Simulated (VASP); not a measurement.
# NaTeO3 (Pm-3m) in VASP: further runs

Runs on NaTeO3. Level: PBEsol. Tasks: single point, relaxation of cell and atoms.

Everything below comes from runs of VASP 6.6.1. Logs are shortened: lines on timing, memory, paths and dates and some standing lists are left out, and cuts for length are marked.

### 1 The cell of the first run

It takes space group Pm-3m (No. 221, cubic). Conventional cell: a = 4.036 Å, b = 4.036 Å, c = 4.036 Å, α = 90.00°, β = 90.00°, γ = 90.00°. Na (site symmetry m-3m) has 12 O at 2.85 Å and 8 Te at 3.50 Å within 3.8 Å. Te (site symmetry m-3m) has 6 O at 2.02 Å within 2.7 Å. O (site symmetry 4/mmm) has 2 Te at 2.02 Å within 2.7 Å.

### 2 Single point, PBEsol

Contents of INCAR:

```
SYSTEM = NaTeO3
ALGO     = Normal         ! electronic algorithm
EDIFF    = 1E-6           ! SCF threshold, eV
ENCUT    = 520            ! plane-wave cutoff, eV
GGA      = PS             ! functional
ISIF     = 2              ! what is computed and relaxed
ISMEAR   = -1             ! smearing method
LASPH    = .TRUE.         ! aspherical terms in the spheres
LCHARG   = .FALSE.        ! write CHGCAR
LREAL    = .FALSE.        ! projectors in reciprocal space
LWAVE    = .FALSE.        ! write WAVECAR
NBANDS   = 24             ! bands
NELM     = 80             ! most SCF steps
PREC     = Accurate       ! precision mode
SIGMA    = 0.02           ! smearing width, eV
```

Contents of KPOINTS:

```
k-points
0
G
  6 6 6
  0 0 0
```

Contents of POSCAR:

```
NaTeO3
1.0
    4.0357146530      0.0000000000      0.0000000000
    0.0000000000      4.0357146530      0.0000000000
    0.0000000000      0.0000000000      4.0357146530
Na Te O
1 1 3
Direct
    0.0000000000      0.0000000000      0.0000000000
    0.5000000000      0.5000000000      0.5000000000
    0.5000000000      0.5000000000      0.0000000000
    0.5000000000      0.0000000000      0.5000000000
    0.0000000000      0.5000000000      0.5000000000
```

Potentials or basis: VASP PAW PBE potentials, release 64 (Na_pv, Te, O).

Launch:

```
$ cat potpaw_PBE.64/Na_pv/POTCAR potpaw_PBE.64/Te/POTCAR potpaw_PBE.64/O/POTCAR > POTCAR
$ mpirun -np 1 vasp_std > vasp.out
```

OUTCAR:

```text
SYSTEM = NaTeO3
   EDIFF = 1E-6
   ENCUT = 520
   GGA = PS
   ISIF = 2
   ISMEAR = -1
   LASPH = .TRUE.
   LREAL = .FALSE.
   NELM = 80
   PREC = Accurate

 ion  position               nearest neighbor table
   1  0.000  0.000  0.000-
   2  0.500  0.500  0.500-   3 2.02   4 2.02   5 2.02   3 2.02   4 2.02   5 2.02
   3  0.500  0.500  0.000-   2 2.02   2 2.02
   4  0.500  0.000  0.500-   2 2.02   2 2.02
   5  0.000  0.500  0.500-   2 2.02   2 2.02

  LATTYP: Found a simple cubic cell.
 ALAT       =     4.0357146530

  Lattice vectors:

 A1 = (   4.0357146530,   0.0000000000,   0.0000000000)
 A2 = (   0.0000000000,   4.0357146530,   0.0000000000)
 A3 = (   0.0000000000,   0.0000000000,   4.0357146530)

Analysis of symmetry for initial positions (statically):
=====================================================================
 Subroutine PRICEL returns:
 Original cell was already a primitive cell.

 Routine SETGRP: Setting up the symmetry group for a
 simple cubic supercell.

 Subroutine GETGRP returns: Found 48 space group operations
 (whereof 48 operations were pure point group operations)
 out of a pool of 48 trial point group operations.

The static configuration has the point symmetry O_h .

Analysis of symmetry for dynamics (positions and initial velocities):
=====================================================================
 Subroutine PRICEL returns:
 Original cell was already a primitive cell.

 Routine SETGRP: Setting up the symmetry group for a
 simple cubic supercell.

 Subroutine GETGRP returns: Found 48 space group operations
 (whereof 48 operations were pure point group operations)
 out of a pool of 48 trial point group operations.

The dynamic configuration has the point symmetry O_h .

 Subroutine INISYM returns: Found 48 space group operations
 (whereof 48 operations are pure point group operations),
 and found     1 'primitive' translations

----------------------------------------------------------------------------------------

                                     Primitive cell

  volume of cell :      65.7297

  direct lattice vectors                    reciprocal lattice vectors
     4.035714653  0.000000000  0.000000000     0.247787588  0.000000000  0.000000000
[... 84 lines left out ...]
   LASPH  =      T    aspherical Exc in radial PAW
   ENCUT  =  520.0 eV  38.22 Ry    6.18 a.u.   7.50  7.50  7.50*2*pi/ulx,y,z
   NELM   =     80;   NELMIN=  2; NELMDL= -5     # of ELM steps
   EDIFF  = 0.1E-05   stopping-criterion for ELM
   LREAL  =      F    real-space projection
   EDIFFG = 0.1E-04   stopping-criterion for IOM
   NSW    =      0    number of steps for IOM
   IBRION =     -1    ionic relax: 0-MD 1-quasi-New 2-CG
   NFREE  =      0    steps in history (QN), initial steepest desc. (CG)
   ISIF   =      2    stress and relaxation
   ISYM   =      2    0-nonsym 1-usesym 2-fastsym
   POTIM  = 0.5000    time-step for ionic-motion
   TEBEG  =    0.0;   TEEND  =   0.0 temperature during run
   PSTRESS=    0.0 pullay stress
   NELECT =      31.0000    total number of electrons
   NUPDOWN=      -1.0000    fix difference up-down
   EMIN   =  10.00;   EMAX   =-10.00  energy-range for DOS
   EFERMI =   0.00;   METHOD = LEGACY
   ISMEAR =    -1;   SIGMA  =   0.02  broadening in eV -4-tet -1-fermi 0-gaus
   EFERMI_NEDOS =   21; number of points for ismear=-14 and -15
   IALGO  =     38    algorithm
   IMIX   =      4    mixing-type and parameters
     AMIX     =   0.40;   BMIX     =  1.00
     AMIX_MAG =   1.60;   BMIX_MAG =  1.00
  volume/ion in A,a.u.               =      13.15        88.71
  Fermi-wavevector in a.u.,A,eV,Ry     =   1.274310  2.408096 22.094023  1.623865
  Thomas-Fermi vector in A             =   2.407085
   LORBIT       =      0    0 simple, 1 ext, 2 COOP (PROOUT), +10 PAW based schemes
   GGA     = PS    functional components
   LHFCALC =     F    Hartree Fock is set to
   AEXX    =    0.0000 exact exchange contribution
   IVDW    =     0    specifies the selected vdW correction
   LEPSILON=     F    determine dielectric tensor
   LRPA    =     F    only Hartree local field effects (RPA)
 non-spin polarized calculation
  energy-cutoff  :      520.00
  volume of cell :       65.73
 maximum number of plane-waves:      1800
   NGX = 15   NGY = 15   NGZ = 15

 number of electron      30.9999957 magnetization

 Free energy of the ion-electron system (eV)
  ---------------------------------------------------
  ext. energy  EPLUGINS =         0.00000000
  ---------------------------------------------------
  free energy    TOTEN  =       -26.71898557 eV

  energy without entropy =      -26.71477185  energy(sigma->0) =      -26.71687871

 E-fermi :   5.0605     XC(G=0): -10.2062

 val. band max:        5.0523341887   @ k =   0.3333   0.3333   0.1667
 cond. band min:       5.2824639094   @ k =   0.5000   0.1667   0.0000
 fundamental gap:      0.2301297207
 Fermi energy:         5.0604759785

 k-point     1 :       0.0000    0.0000    0.0000
  band No.  band energies     occupation
      1     -18.0961      2.00000
      2     -18.0961      2.00000
      3     -18.0961      2.00000
      4     -15.9273      2.00000
      5     -12.6352      2.00000
      6     -12.6352      2.00000
[... 529 lines left out ...]
     23      15.0624      0.00000
     24      18.6335      0.00000

------------------------ aborting loop because EDIFF is reached ----------------------------------------

  FORCE on cell =-STRESS in cart. coord.  units (eV):
  Direction    XX          YY          ZZ          XY          YZ          ZX
  --------------------------------------------------------------------------------------
  -------------------------------------------------------------------------------------
  Total       -0.1044089     -0.1044089     -0.1044089      0.0000000      0.0000000     -0.0000000
  in kB       -2.5449941     -2.5449941     -2.5449941      0.0000000      0.0000000     -0.0000000
  external PRESSURE =      -2.5449941 kB  Pullay stress =       0.0000000 kB

 VOLUME and BASIS-vectors are now :
 -----------------------------------------------------------------------------
  energy-cutoff  :      520.00
  volume of cell :       65.73
      direct lattice vectors                 reciprocal lattice vectors
     4.035714653  0.000000000  0.000000000     0.247787588  0.000000000  0.000000000
     0.000000000  4.035714653  0.000000000     0.000000000  0.247787588  0.000000000
     0.000000000  0.000000000  4.035714653     0.000000000  0.000000000  0.247787588

 POSITION                                       TOTAL-FORCE (eV/Angst)
 -----------------------------------------------------------------------------------
      0.00000      0.00000      0.00000         0.000000      0.000000      0.000000
      2.01786      2.01786      2.01786         0.000000      0.000000      0.000000
      2.01786      2.01786      0.00000         0.000000      0.000000      0.000000
      2.01786      0.00000      2.01786         0.000000      0.000000      0.000000
      0.00000      2.01786      2.01786         0.000000      0.000000      0.000000
 -----------------------------------------------------------------------------------
    total drift:                                0.000000      0.000000     -0.000000

  FREE ENERGIE OF THE ION-ELECTRON SYSTEM (eV)
  ---------------------------------------------------
  free  energy   TOTEN  =       -26.7189855732 eV

  energy  without entropy=      -26.7147718509  energy(sigma->0) =      -26.71687871
```

OSZICAR:

```text
N       E                     dE             d eps       ncg     rms          rms(c)
DAV:   1     0.261324632867E+03    0.26132E+03   -0.15147E+04   984   0.133E+03
DAV:   2    -0.753002910498E+01   -0.26885E+03   -0.24499E+03  1096   0.365E+02
DAV:   3    -0.307161514030E+02   -0.23186E+02   -0.22799E+02  1192   0.103E+02
DAV:   4    -0.312084458144E+02   -0.49229E+00   -0.47627E+00  1104   0.160E+01
DAV:   5    -0.312199187772E+02   -0.11473E-01   -0.11470E-01  1216   0.235E+00    0.290E+01
DAV:   6    -0.268416293625E+02    0.43783E+01   -0.11918E+01  1088   0.273E+01    0.131E+01
DAV:   7    -0.267599945199E+02    0.81635E-01   -0.86550E-01  1160   0.531E+00    0.169E+01
DAV:   8    -0.267537953964E+02    0.61991E-02   -0.14688E-02  1248   0.763E-01    0.169E+01
DAV:   9    -0.267878152716E+02   -0.34020E-01   -0.23018E-01  1168   0.324E+00    0.164E+01
DAV:  10    -0.267195717040E+02    0.68244E-01   -0.12831E-01  1080   0.237E+00    0.370E+00
DAV:  11    -0.267192073528E+02    0.36435E-03   -0.11577E-02  1112   0.685E-01    0.237E+00
DAV:  12    -0.267190132776E+02    0.19408E-03   -0.12252E-03  1184   0.253E-01    0.109E+00
DAV:  13    -0.267190295727E+02   -0.16295E-04   -0.14500E-04  1064   0.771E-02    0.616E-01
DAV:  14    -0.267189896624E+02    0.39910E-04   -0.57853E-05  1168   0.518E-02    0.839E-02
DAV:  15    -0.267189861520E+02    0.35104E-05   -0.10763E-05  1088   0.205E-02    0.229E-02
DAV:  16    -0.267189855732E+02    0.57874E-06   -0.20565E-06   872   0.102E-02
   1 F= -.26718986E+02 E0= -.26716879E+02  d E =-.421372E-02
```

stdout:

```text
POSCAR found type information on POSCAR NaTeO
 POSCAR found :  3 types and       5 ions
 scaLAPACK will be used
 -----------------------------------------------------------------------------
|                                                                             |
|                                                                             |
|     You enforced a specific xc type in the INCAR file but a different       |
|     I HOPE YOU KNOW WHAT YOU ARE DOING!                                     |
|                                                                             |
 -----------------------------------------------------------------------------

 LDA part: xc-table for (Slater+PW92), standard interpolation
 POSCAR, INCAR and KPOINTS ok, starting setup
 FFT: planning ... GRIDC
 FFT: planning ... GRID_SOFT
 FFT: planning ... GRID
 WAVECAR not read
 entering main loop
```

Run time: 48 s. Hardware: 1 thread of Intel Xeon 8259CL, shared host; peak memory 0.18 GiB.

Results:

```yaml
Free_energy: -26.7190 eV
Pressure: -0.3 GPa
Band_gap_on_the_k_mesh: zero (an odd number of electrons rules out a gap without spin polarisation)
```

Caveat: the PAW data sets were made with another functional, which shifts forces and pressure a little; spin-orbit coupling is left out, which moves the levels of the heavy elements; an odd number of electrons without spin polarisation forces a metal; a magnetic or distorted state may lie lower.

### 3 Relaxation of cell and atoms, PBEsol

This run uses another cell than the first one, of 13.45 Å³/atom.

Contents of INCAR:

```
SYSTEM = NaTeO3
PREC = Accurate
ENCUT = 600
EDIFF = 1E-6
ISMEAR = -1
SIGMA = 0.02
LREAL = .FALSE.
LASPH = .TRUE.
NELM = 100
ALGO = Normal
ISIF = 3
LWAVE = .FALSE.
LCHARG = .FALSE.
GGA = PS
IBRION = 2
NSW = 60
EDIFFG = -0.02
```

Contents of KPOINTS:

```
regular mesh
0
G
  6 6 6
  0 0 0
```

POSCAR: that of step 2 with these lines changed.

```diff
@@ -2,5 +2,5 @@
 1.0
-    4.0357146530      0.0000000000      0.0000000000
-    0.0000000000      4.0357146530      0.0000000000
-    0.0000000000      0.0000000000      4.0357146530
+    4.0663690000      0.0000000000      0.0000000000
+    0.0000000000      4.0663690000      0.0000000000
+    0.0000000000      0.0000000000      4.0663690000
 Na Te O
```

Potentials or basis: VASP PAW PBE potentials, release 64 (Na_pv, Te, O).

Launch:

```
$ cat potpaw_PBE.64/Na_pv/POTCAR potpaw_PBE.64/Te/POTCAR potpaw_PBE.64/O/POTCAR > POTCAR
$ mpirun -np 1 vasp_std > vasp.out
```

Wall time 91 s (1 thread of Intel Xeon 8259CL, shared host); peak memory 0.21 GiB.

Results (log left out):

* Free energy: -26.7292 eV
* Relaxed volume: 13.11 Å³/atom
* Relaxed cell: a = 4.032 Å, b = 4.032 Å, c = 4.032 Å, α = 90.00°, β = 90.00°, γ = 90.00°
* Space group after relaxing (to 0.1 Å): Pm-3m (No. 221)
* Energy gained by relaxing: 3.8 meV/atom
* Ionic steps: 3
* Pressure after relaxing: 0.0 GPa
* Band gap on the k mesh: zero (an odd number of electrons rules out a gap without spin polarisation)

Step by step:
```
step  energy change (eV)  largest force (eV/Å)  pressure (GPa)  volume (Å³)
   1              0.0000                0.0000           -3.52        67.24
   2             -0.0096                0.0000            2.70        64.40
   3             -0.0192                0.0000            0.02        65.55
```

Final structure:
```cif
data_structure
_symmetry_space_group_name_H-M 'P 1'
_symmetry_Int_Tables_number 1
_cell_length_a 4.0320
_cell_length_b 4.0320
_cell_length_c 4.0320
_cell_angle_alpha 90.000
_cell_angle_beta 90.000
_cell_angle_gamma 90.000
_cell_volume 65.55
loop_
_atom_site_label
_atom_site_type_symbol
_atom_site_fract_x
_atom_site_fract_y
_atom_site_fract_z
_atom_site_occupancy
Na1 Na 0.00000 0.00000 0.00000 1
Te1 Te 0.50000 0.50000 0.50000 1
O1 O 0.50000 0.50000 0.00000 1
O2 O 0.50000 0.00000 0.50000 1
O3 O 0.00000 0.50000 0.50000 1
```

Levels at points of the mesh, in eV from the Fermi level:
```
           k point  band 13  band 14  band 15  band 16  band 17  band 18
(0.00, 0.00, 0.00)    -2.82    -2.62    -2.62    -2.62     3.36     9.07
(0.50, 0.00, 0.00)    -2.94    -2.72    -2.72    -0.03     4.93     6.28
(0.50, 0.50, 0.00)    -3.15    -3.15    -1.57     2.33     3.66     3.66
(0.50, 0.50, 0.50)    -1.55    -1.55    -1.55     2.25     2.25     2.25
```

Caveat: the PAW data sets were made with another functional, which shifts forces and pressure a little; spin-orbit coupling is left out, which moves the levels of the heavy elements; an odd number of electrons without spin polarisation forces a metal; a magnetic or distorted state may lie lower.

The gap in the log of VASP goes by the Fermi energy; the results here count the filled bands.